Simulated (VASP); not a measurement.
# PmPaO4 in VASP: notebook

Runs on PmPaO4. Level: LDA+U. Tasks: single point.

Program: VASP 6.6.1. These are calculated values, not measurements. Logs are shortened: lines on timing, memory, paths and dates and some standing lists are left out, and cuts for length are marked.

### Step 1. The cell of the first run

The typed cell holds 6 atoms: a = 3.770 Å, b = 3.770 Å, c = 5.415 Å, α = 90.00°, β = 90.00°, γ = 90.00°.

### Step 2. Single point, LDA+U, collinear spin, ferromagnetic start

INCAR

```
PREC = Accurate
ENCUT = 520
EDIFF = 1E-6
ISMEAR = 0
SIGMA = 0.05
LREAL = F
LASPH = T
NELM = 150
ALGO = Normal
ISIF = 2
LWAVE = F
LCHARG = F
ISPIN = 2
MAGMOM = 0 0 0 0 0 4.28
LORBIT = 11
LMAXMIX = 6
LDAU = T
LDAUTYPE = 2
LDAUL = -1 -1 3
LDAUU = 0 0 2.3
LDAUJ = 0 0 0
LDAUPRINT = 1
GGA = CA
NBANDS = 39
```

KPOINTS

```
regular mesh
0
Gamma
  6 6 4
```

POSCAR

```
PmPaO4
1.0
    3.7699587970      0.0000000000      0.0000000000
    0.0000000000      3.7702442129      0.0000000000
    0.0000000000      0.0000000000      5.4150816627
O Pa Pm
4 1 1
Direct
    0.5000000000      0.0000000000      0.7341040604
    0.0000000000      0.5000000000      0.2653930781
    0.5000000000      0.0000000000      0.2658959396
    0.0000000000      0.5000000000      0.7346069219
    0.5000000000      0.5000000000      0.5000000000
    0.0000000000      0.0000000000      0.0000000000
```

Potentials or basis: VASP PAW PBE potentials, release 64 (O, Pa, Pm).

Command:

```console
> cat potpaw_PBE.64/O/POTCAR potpaw_PBE.64/Pa/POTCAR potpaw_PBE.64/Pm/POTCAR > POTCAR
> mpirun -np 1 vasp_std > vasp.out
```

OUTCAR:

```text
PREC = Accurate
   ENCUT = 520
   EDIFF = 1E-6
   ISMEAR = 0
   LREAL = F
   LASPH = T
   NELM = 150
   ISIF = 2
   ISPIN = 2
   LORBIT = 11
   GGA = CA

 ion  position               nearest neighbor table
   1  0.500  0.000  0.734-   5 2.27   5 2.27   6 2.37   6 2.37
   2  0.000  0.500  0.265-   5 2.27   5 2.27   6 2.37   6 2.37
   3  0.500  0.000  0.266-   5 2.27   5 2.27   6 2.37   6 2.37
   4  0.000  0.500  0.735-   5 2.27   5 2.27   6 2.37   6 2.37
   5  0.500  0.500  0.500-   1 2.27   3 2.27   1 2.27   3 2.27   2 2.27   4 2.27   2 2.27   4 2.27

   6  0.000  0.000  0.000-   2 2.37   4 2.37   2 2.37   4 2.37   3 2.37   1 2.37   1 2.37   3 2.37

  LATTYP: Found a simple orthorhombic cell.
 ALAT       =     3.7699587970
 B/A-ratio  =     1.0000757080
 C/A-ratio  =     1.4363768822

  Lattice vectors:

 A1 = (   3.7699587970,   0.0000000000,   0.0000000000)
 A2 = (   0.0000000000,   3.7702442129,   0.0000000000)
 A3 = (   0.0000000000,   0.0000000000,   5.4150816627)

Analysis of symmetry for initial positions (statically):
=====================================================================
 Subroutine PRICEL returns:
 Original cell was already a primitive cell.

 Routine SETGRP: Setting up the symmetry group for a
 simple orthorhombic supercell.

 Subroutine GETGRP returns: Found  8 space group operations
 (whereof  8 operations were pure point group operations)
 out of a pool of  8 trial point group operations.

The static configuration has the point symmetry D_2h.

Analysis of symmetry for dynamics (positions and initial velocities):
=====================================================================
 Subroutine PRICEL returns:
 Original cell was already a primitive cell.

 Routine SETGRP: Setting up the symmetry group for a
 simple orthorhombic supercell.

 Subroutine GETGRP returns: Found  8 space group operations
 (whereof  8 operations were pure point group operations)
 out of a pool of  8 trial point group operations.

The dynamic configuration has the point symmetry D_2h.

Analysis of structural, dynamic, and magnetic symmetry:
[... 199 lines left out ...]
  o =  0.9779  v =  0.0000  0.0000  0.0000  0.0000 -0.6096  0.0000  0.7927  0.0000  0.0000  0.0000  0.0000  0.0000  0.0000  0.0000      0.0000  0.0000  0.0000  0.0000  0.0000  0.0000  0.0000  0.0000  0.0000  0.0000  0.0000  0.0000  0.0000  0.0000
  o =  0.9795  v =  0.0000  1.0000  0.0000 -0.0000  0.0000 -0.0000 -0.0000  0.0000  0.0000  0.0000  0.0000  0.0000  0.0000  0.0000      0.0000  0.0000  0.0000  0.0000  0.0000  0.0000  0.0000  0.0000  0.0000  0.0000  0.0000  0.0000  0.0000  0.0000

 number of electron      51.9999996 magnetization       3.9994868

 Free energy of the ion-electron system (eV)
  ---------------------------------------------------
  ext. energy  EPLUGINS =         0.00000000
  ---------------------------------------------------
  free energy    TOTEN  =       -63.37790396 eV

  energy without entropy =      -63.37790396  energy(sigma->0) =      -63.37790396

 E-fermi :   7.1674     XC(G=0): -12.0666

 val. band max:        6.8566589190   @ k =   0.0000   0.0000   0.0000
 cond. band min:       8.7037469344   @ k =   0.5000   0.0000   0.5000
 fundamental gap:      1.8470880155
 Fermi energy:         7.1673547881

 spin component 1

 k-point     1 :       0.0000    0.0000    0.0000
  band No.  band energies     occupation
      1     -33.5146      1.00000
      2     -29.8615      1.00000
      3     -13.6023      1.00000
      4     -10.6449      1.00000
      5     -10.4679      1.00000
      6     -10.4647      1.00000
[... 1961 lines left out ...]
     37      11.7005      0.00000
     38      11.7491      0.00000

 [... further k-points ...]

 [bands above 38 left out]

------------------------ aborting loop because EDIFF is reached ----------------------------------------

  FORCE on cell =-STRESS in cart. coord.  units (eV):
  Direction    XX          YY          ZZ          XY          YZ          ZX
  --------------------------------------------------------------------------------------
  -------------------------------------------------------------------------------------
  Total        0.4335615      0.4742887      0.5229831      0.0000000      0.0000000      0.0000000
  in kB        9.0250621      9.8728440     10.8864712      0.0000000      0.0000000      0.0000000
  external PRESSURE =       9.9281258 kB  Pullay stress =       0.0000000 kB

 VOLUME and BASIS-vectors are now :
 -----------------------------------------------------------------------------
  energy-cutoff  :      520.00
  volume of cell :       76.97
      direct lattice vectors                 reciprocal lattice vectors
     3.769958797  0.000000000  0.000000000     0.265254888  0.000000000  0.000000000
     0.000000000  3.770244213  0.000000000     0.000000000  0.265234808  0.000000000
     0.000000000  0.000000000  5.415081663     0.000000000  0.000000000  0.184669422

 POSITION                                       TOTAL-FORCE (eV/Angst)
 -----------------------------------------------------------------------------------
      1.88498      0.00000      3.97523         0.000000      0.000000      0.056439
      0.00000      1.88512      1.43713        -0.000000      0.000000     -0.016907
      1.88498      0.00000      1.43985        -0.000000     -0.000000     -0.056439
      0.00000      1.88512      3.97796         0.000000     -0.000000      0.016907
      1.88498      1.88512      2.70754         0.000000     -0.000000      0.000000
      0.00000      0.00000      0.00000         0.000000     -0.000000      0.000000
 -----------------------------------------------------------------------------------
    total drift:                                0.000000     -0.000000      0.000000

  FREE ENERGIE OF THE ION-ELECTRON SYSTEM (eV)
  ---------------------------------------------------
  free  energy   TOTEN  =       -63.3779039601 eV

  energy  without entropy=      -63.3779039601  energy(sigma->0) =      -63.37790396

 total charge

# of ion       s       p       d       f       tot
--------------------------------------------------
    1        1.560   3.475   0.000   0.000   5.035
    2        1.560   3.475   0.000   0.000   5.035
    3        1.560   3.475   0.000   0.000   5.035
    4        1.560   3.475   0.000   0.000   5.035
    5        2.175   6.127   1.272   1.437  11.012
    6        1.998   5.642   0.525   4.140  12.304
--------------------------------------------------
tot         10.414  25.668   1.797   5.577  43.456

 magnetization (x)

# of ion       s       p       d       f       tot
--------------------------------------------------
    1       -0.001  -0.016   0.000   0.000  -0.018
    2       -0.001  -0.016   0.000   0.000  -0.018
    3       -0.001  -0.016   0.000   0.000  -0.018
    4       -0.001  -0.016   0.000   0.000  -0.018
    5        0.001  -0.001  -0.000   0.015   0.014
    6       -0.009   0.006   0.024   3.936   3.957
--------------------------------------------------
tot         -0.013  -0.061   0.024   3.950   3.900
```

stdout:

```text
POSCAR found type information on POSCAR O PaPm
 POSCAR found :  3 types and       6 ions
 scaLAPACK will be used
 -----------------------------------------------------------------------------
|                                                                             |
|                                                                             |
|     You enforced a specific xc type in the INCAR file but a different       |
|     I HOPE YOU KNOW WHAT YOU ARE DOING!                                     |
|                                                                             |
 -----------------------------------------------------------------------------

 LDA part: xc-table for (Slater(with rela. corr.)+CA(PZ))
 , standard interpolation
 POSCAR, INCAR and KPOINTS ok, starting setup
 FFT: planning ... GRIDC
 FFT: planning ... GRID_SOFT
 FFT: planning ... GRID
 WAVECAR not read
 entering main loop
```

Run time: 7 min. Hardware: 1 thread of AMD EPYC 7R13 (Zen 3), shared host; peak memory 0.32 GiB.

What came out:

* Free energy: -63.3779 eV
* Pressure: 1.0 GPa
* Largest force: 0.056 eV/Å
* Band gap on the k mesh: 1.85 eV (least direct gap 1.93 eV)
* Net moment: 4.00 μB per cell
* Site moments: O -0.02; Pa +0.01; Pm +3.96 μB
* Valence electrons inside the program's atomic spheres: O 5.04; Pa 11.01; Pm 12.30

Forces on the atoms (eV/Å):
```
O    0.000  0.000  0.056
O    0.000  0.000 -0.017
O    0.000  0.000 -0.056
O    0.000  0.000  0.017
Pa   0.000  0.000  0.000
Pm   0.000  0.000  0.000
```

Levels at points of the mesh, in eV from the valence-band top:
Spin up:
```
           k point  band 25  band 26  band 27  band 28  band 29  band 30  band 31  band 32
(0.00, 0.00, 0.00)    -0.67    -0.20    -0.19     0.00     2.11     2.11     2.35     2.56
(0.50, 0.00, 0.00)    -0.54    -0.29    -0.25    -0.02     1.90     2.19     2.33     2.39
(0.00, 0.50, 0.00)    -0.54    -0.29    -0.25    -0.02     1.90     2.19     2.33     2.39
(0.50, 0.50, 0.00)    -0.41    -0.36    -0.35    -0.21     2.04     2.04     2.55     2.75
(0.00, 0.00, 0.50)    -0.67    -0.28    -0.28    -0.21     2.27     2.29     2.29     2.48
(0.50, 0.00, 0.50)    -0.39    -0.28    -0.28    -0.09     1.85     2.03     2.18     2.79
(0.00, 0.50, 0.50)    -0.39    -0.29    -0.28    -0.09     1.85     2.03     2.18     2.79
(0.50, 0.50, 0.50)    -0.46    -0.45    -0.21    -0.21     2.01     2.06     2.06     2.48
```
Spin down:
| k point | band 22 | band 23 | band 24 | band 25 | band 26 | band 27 |
| --- | --- | --- | --- | --- | --- | --- |
| (0.00, 0.00, 0.00) | -1.70 | -1.69 | -1.63 | 2.52 | 3.15 | 3.16 |
| (0.50, 0.00, 0.00) | -2.12 | -1.07 | -0.94 | 2.41 | 2.81 | 3.10 |
| (0.00, 0.50, 0.00) | -2.13 | -1.08 | -0.94 | 2.41 | 2.81 | 3.11 |
| (0.50, 0.50, 0.00) | -1.66 | -1.31 | -0.82 | 2.71 | 2.71 | 2.76 |
| (0.00, 0.00, 0.50) | -1.49 | -1.05 | -1.05 | 2.49 | 3.10 | 3.10 |
| (0.50, 0.00, 0.50) | -1.98 | -1.69 | -1.43 | 2.48 | 2.84 | 2.84 |
| (0.00, 0.50, 0.50) | -1.99 | -1.70 | -1.43 | 2.48 | 2.84 | 2.84 |
| (0.50, 0.50, 0.50) | -1.79 | -1.08 | -1.06 | 2.05 | 2.73 | 2.73 |

Eigenvalues of the final occupation matrices:
```
    site  spin  trace                         eigenvalues
site 6 f     1   4.04  0.02 0.03 0.08 0.98 0.98 0.98 0.98
site 6 f     2   0.11  0.01 0.01 0.01 0.01 0.01 0.01 0.04
```

Caveat: the magnetic or orbital state may not be the lowest; the PAW data sets were made with another functional, which shifts forces and pressure a little; spin-orbit coupling is left out, which moves the levels of the heavy elements. A k mesh can miss the band edges.

### Step 3. Single point, LDA+U, collinear spin, ferromagnetic start

This run uses another cell than the first one, of 14.50 Å³/atom.

INCAR

```
SYSTEM = PmPaO4
PREC     = Accurate       ! precision mode
ENCUT    = 520            ! plane-wave cutoff, eV
EDIFF    = 1E-7           ! SCF threshold, eV
ISMEAR   = 0              ! smearing method
SIGMA    = 0.05           ! smearing width, eV
LREAL    = .FALSE.        ! projectors in reciprocal space
LASPH    = .TRUE.         ! aspherical terms in the spheres
NELM     = 150            ! most SCF steps
ALGO     = Normal         ! electronic algorithm
ISIF     = 2              ! what is computed and relaxed
LWAVE    = .FALSE.        ! write WAVECAR
LCHARG   = .FALSE.        ! write CHGCAR
ISPIN    = 2              ! spin polarisation
MAGMOM   = 0 0 0 0 0 4    ! initial moments
LORBIT   = 11             ! projections on sites
LMAXMIX  = 6              ! l up to which the mixer works
LDAU     = .TRUE.         ! DFT+U
LDAUTYPE = 2            
LDAUL    = -1 -1 3        ! shell
LDAUU    = 0 0 2.3        ! U, eV
LDAUJ    = 0 0 0        
LDAUPRINT= 1            
GGA      = CA             ! functional
NBANDS   = 39             ! bands
```

KPOINTS

```
regular mesh
0
G
  6 6 4
  0 0 0
```

POSCAR

```
PmPaO4
1.0
    3.9285511100      0.0000000000      0.0000000000
    0.0000000000      3.9285511100      0.0000000000
    0.0000000000      0.0000000000      5.6366173600
O Pa Pm
4 1 1
Direct
    0.5000000000      0.0000000000      0.7332762500
    0.0000000000      0.5000000000      0.2667237500
    0.5000000000      0.0000000000      0.2667237500
    0.0000000000      0.5000000000      0.7332762500
    0.5000000000      0.5000000000      0.5000000000
    0.0000000000      0.0000000000      0.0000000000
```

Potentials or basis: VASP PAW PBE potentials, release 64 (O, Pa, Pm).

Command:

```console
> cat potpaw_PBE.64/O/POTCAR potpaw_PBE.64/Pa/POTCAR potpaw_PBE.64/Pm/POTCAR > POTCAR
> mpirun -np 1 vasp_std > vasp.out
```

OUTCAR:

```text
SYSTEM = PmPaO4
   PREC = Accurate
   ENCUT = 520
   EDIFF = 1E-7
   ISMEAR = 0
   LREAL = .FALSE.
   LASPH = .TRUE.
   NELM = 150
   ISIF = 2
   ISPIN = 2
   LORBIT = 11
   GGA = CA

 ion  position               nearest neighbor table
   1  0.500  0.000  0.733-   5 2.36   5 2.36   6 2.47   6 2.47
   2  0.000  0.500  0.267-   5 2.36   5 2.36   6 2.47   6 2.47
   3  0.500  0.000  0.267-   5 2.36   5 2.36   6 2.47   6 2.47
   4  0.000  0.500  0.733-   5 2.36   5 2.36   6 2.47   6 2.47
   5  0.500  0.500  0.500-   1 2.36   2 2.36   3 2.36   4 2.36   1 2.36   3 2.36   2 2.36   4 2.36

   6  0.000  0.000  0.000-   1 2.47   2 2.47   3 2.47   4 2.47   2 2.47   4 2.47   1 2.47   3 2.47

  LATTYP: Found a simple tetragonal cell.
 ALAT       =     3.9285511100
 C/A-ratio  =     1.4347827487

  Lattice vectors:

 A1 = (   3.9285511100,   0.0000000000,   0.0000000000)
 A2 = (   0.0000000000,   3.9285511100,   0.0000000000)
 A3 = (   0.0000000000,   0.0000000000,   5.6366173600)

Analysis of symmetry for initial positions (statically):
=====================================================================
 Subroutine PRICEL returns:
 Original cell was already a primitive cell.

 Routine SETGRP: Setting up the symmetry group for a
 simple tetragonal supercell.

 Subroutine GETGRP returns: Found 16 space group operations
 (whereof 16 operations were pure point group operations)
 out of a pool of 16 trial point group operations.

The static configuration has the point symmetry D_4h.

Analysis of symmetry for dynamics (positions and initial velocities):
[... 222 lines left out ...]
  ---------------------------------------------------
  free energy    TOTEN  =       -62.71662209 eV

  energy without entropy =      -62.71662209  energy(sigma->0) =      -62.71662209

 E-fermi :   5.3925     XC(G=0): -11.4267

 val. band max:        5.1197270066   @ k =   0.5000   0.0000   0.0000
 cond. band min:       6.9473947189   @ k =   0.5000   0.0000   0.5000
 fundamental gap:      1.8276677123
 Fermi energy:         5.3925193192

 spin component 1

 k-point     1 :       0.0000    0.0000    0.0000
  band No.  band energies     occupation
      1     -35.3027      1.00000
      2     -31.6001      1.00000
      3     -14.2034      1.00000
      4     -11.9922      1.00000
      5     -11.9922      1.00000
      6     -11.6535      1.00000
[... 1961 lines left out ...]
     37       9.9510      0.00000
     38       9.9513      0.00000

 [... further k-points ...]

 [bands above 38 left out]

------------------------ aborting loop because EDIFF is reached ----------------------------------------

  FORCE on cell =-STRESS in cart. coord.  units (eV):
  Direction    XX          YY          ZZ          XY          YZ          ZX
  --------------------------------------------------------------------------------------
  -------------------------------------------------------------------------------------
  Total      -11.2115354    -11.2115354    -10.6249845      0.0000000      0.0000000      0.0000000
  in kB     -206.4868061   -206.4868061   -195.6840910      0.0000000      0.0000000      0.0000000
  external PRESSURE =    -202.8859011 kB  Pullay stress =       0.0000000 kB

 VOLUME and BASIS-vectors are now :
 -----------------------------------------------------------------------------
  energy-cutoff  :      520.00
  volume of cell :       86.99
      direct lattice vectors                 reciprocal lattice vectors
     3.928551110  0.000000000  0.000000000     0.254546771  0.000000000  0.000000000
     0.000000000  3.928551110  0.000000000     0.000000000  0.254546771  0.000000000
     0.000000000  0.000000000  5.636617360     0.000000000  0.000000000  0.177411369

 POSITION                                       TOTAL-FORCE (eV/Angst)
 -----------------------------------------------------------------------------------
      1.96428      0.00000      4.13320         0.000000      0.000000     -0.305100
      0.00000      1.96428      1.50342        -0.000000      0.000000      0.305100
      1.96428      0.00000      1.50342        -0.000000      0.000000      0.305100
      0.00000      1.96428      4.13320        -0.000000     -0.000000     -0.305100
      1.96428      1.96428      2.81831        -0.000000     -0.000000      0.000000
      0.00000      0.00000      0.00000        -0.000000     -0.000000      0.000000
 -----------------------------------------------------------------------------------
    total drift:                                0.000000     -0.000000      0.000000

  FREE ENERGIE OF THE ION-ELECTRON SYSTEM (eV)
  ---------------------------------------------------
  free  energy   TOTEN  =       -62.7166220860 eV

  energy  without entropy=      -62.7166220860  energy(sigma->0) =      -62.71662209

 total charge

# of ion       s       p       d       f       tot
--------------------------------------------------
    1        1.553   3.415   0.000   0.000   4.968
    2        1.553   3.415   0.000   0.000   4.968
    3        1.553   3.415   0.000   0.000   4.968
    4        1.553   3.415   0.000   0.000   4.968
    5        2.154   6.051   1.079   1.295  10.579
    6        1.989   5.609   0.436   4.122  12.157
--------------------------------------------------
tot         10.355  25.318   1.515   5.417  42.606

 magnetization (x)

# of ion       s       p       d       f       tot
--------------------------------------------------
    1       -0.001  -0.020   0.000   0.000  -0.022
    2       -0.001  -0.020   0.000   0.000  -0.022
    3       -0.001  -0.020   0.000   0.000  -0.022
    4       -0.001  -0.020   0.000   0.000  -0.022
    5        0.001  -0.001  -0.000   0.010   0.009
    6       -0.009   0.005   0.023   3.959   3.978
--------------------------------------------------
tot         -0.013  -0.077   0.023   3.969   3.901
```

Wall time 7.6 min (1 thread of AMD EPYC 7R13 (Zen 3), shared host); peak memory 0.28 GiB.

Results:

* Free energy: -62.7166 eV
* Pressure: -20.3 GPa
* Largest force: 0.305 eV/Å
* Band gap on the k mesh: 1.83 eV (least direct gap 1.86 eV)
* Net moment: 4.00 μB per cell
* Site moments: O -0.02; Pa +0.01; Pm +3.98 μB
* Valence electrons inside the program's atomic spheres: O 4.97; Pa 10.58; Pm 12.16

Forces in eV/Å, atoms in the order of the input:
```
O    0.000  0.000 -0.305
O    0.000  0.000  0.305
O    0.000  0.000  0.305
O    0.000  0.000 -0.305
Pa   0.000  0.000  0.000
Pm   0.000  0.000  0.000
```

Eigenvalues of the final occupation matrices:
```csv
site,spin,trace,eigenvalues
site 6 f,1,4.04,0.02 0.02 0.08 0.98 0.98 0.98 0.98
site 6 f,2,0.08,0.01 0.01 0.01 0.01 0.01 0.01 0.04
```

Caveat: the magnetic or orbital state may not be the lowest; the cell stands under tension; the PAW data sets were made with another functional, which shifts forces and pressure a little; spin-orbit coupling is left out, which moves the levels of the heavy elements. A k mesh can miss the band edges.
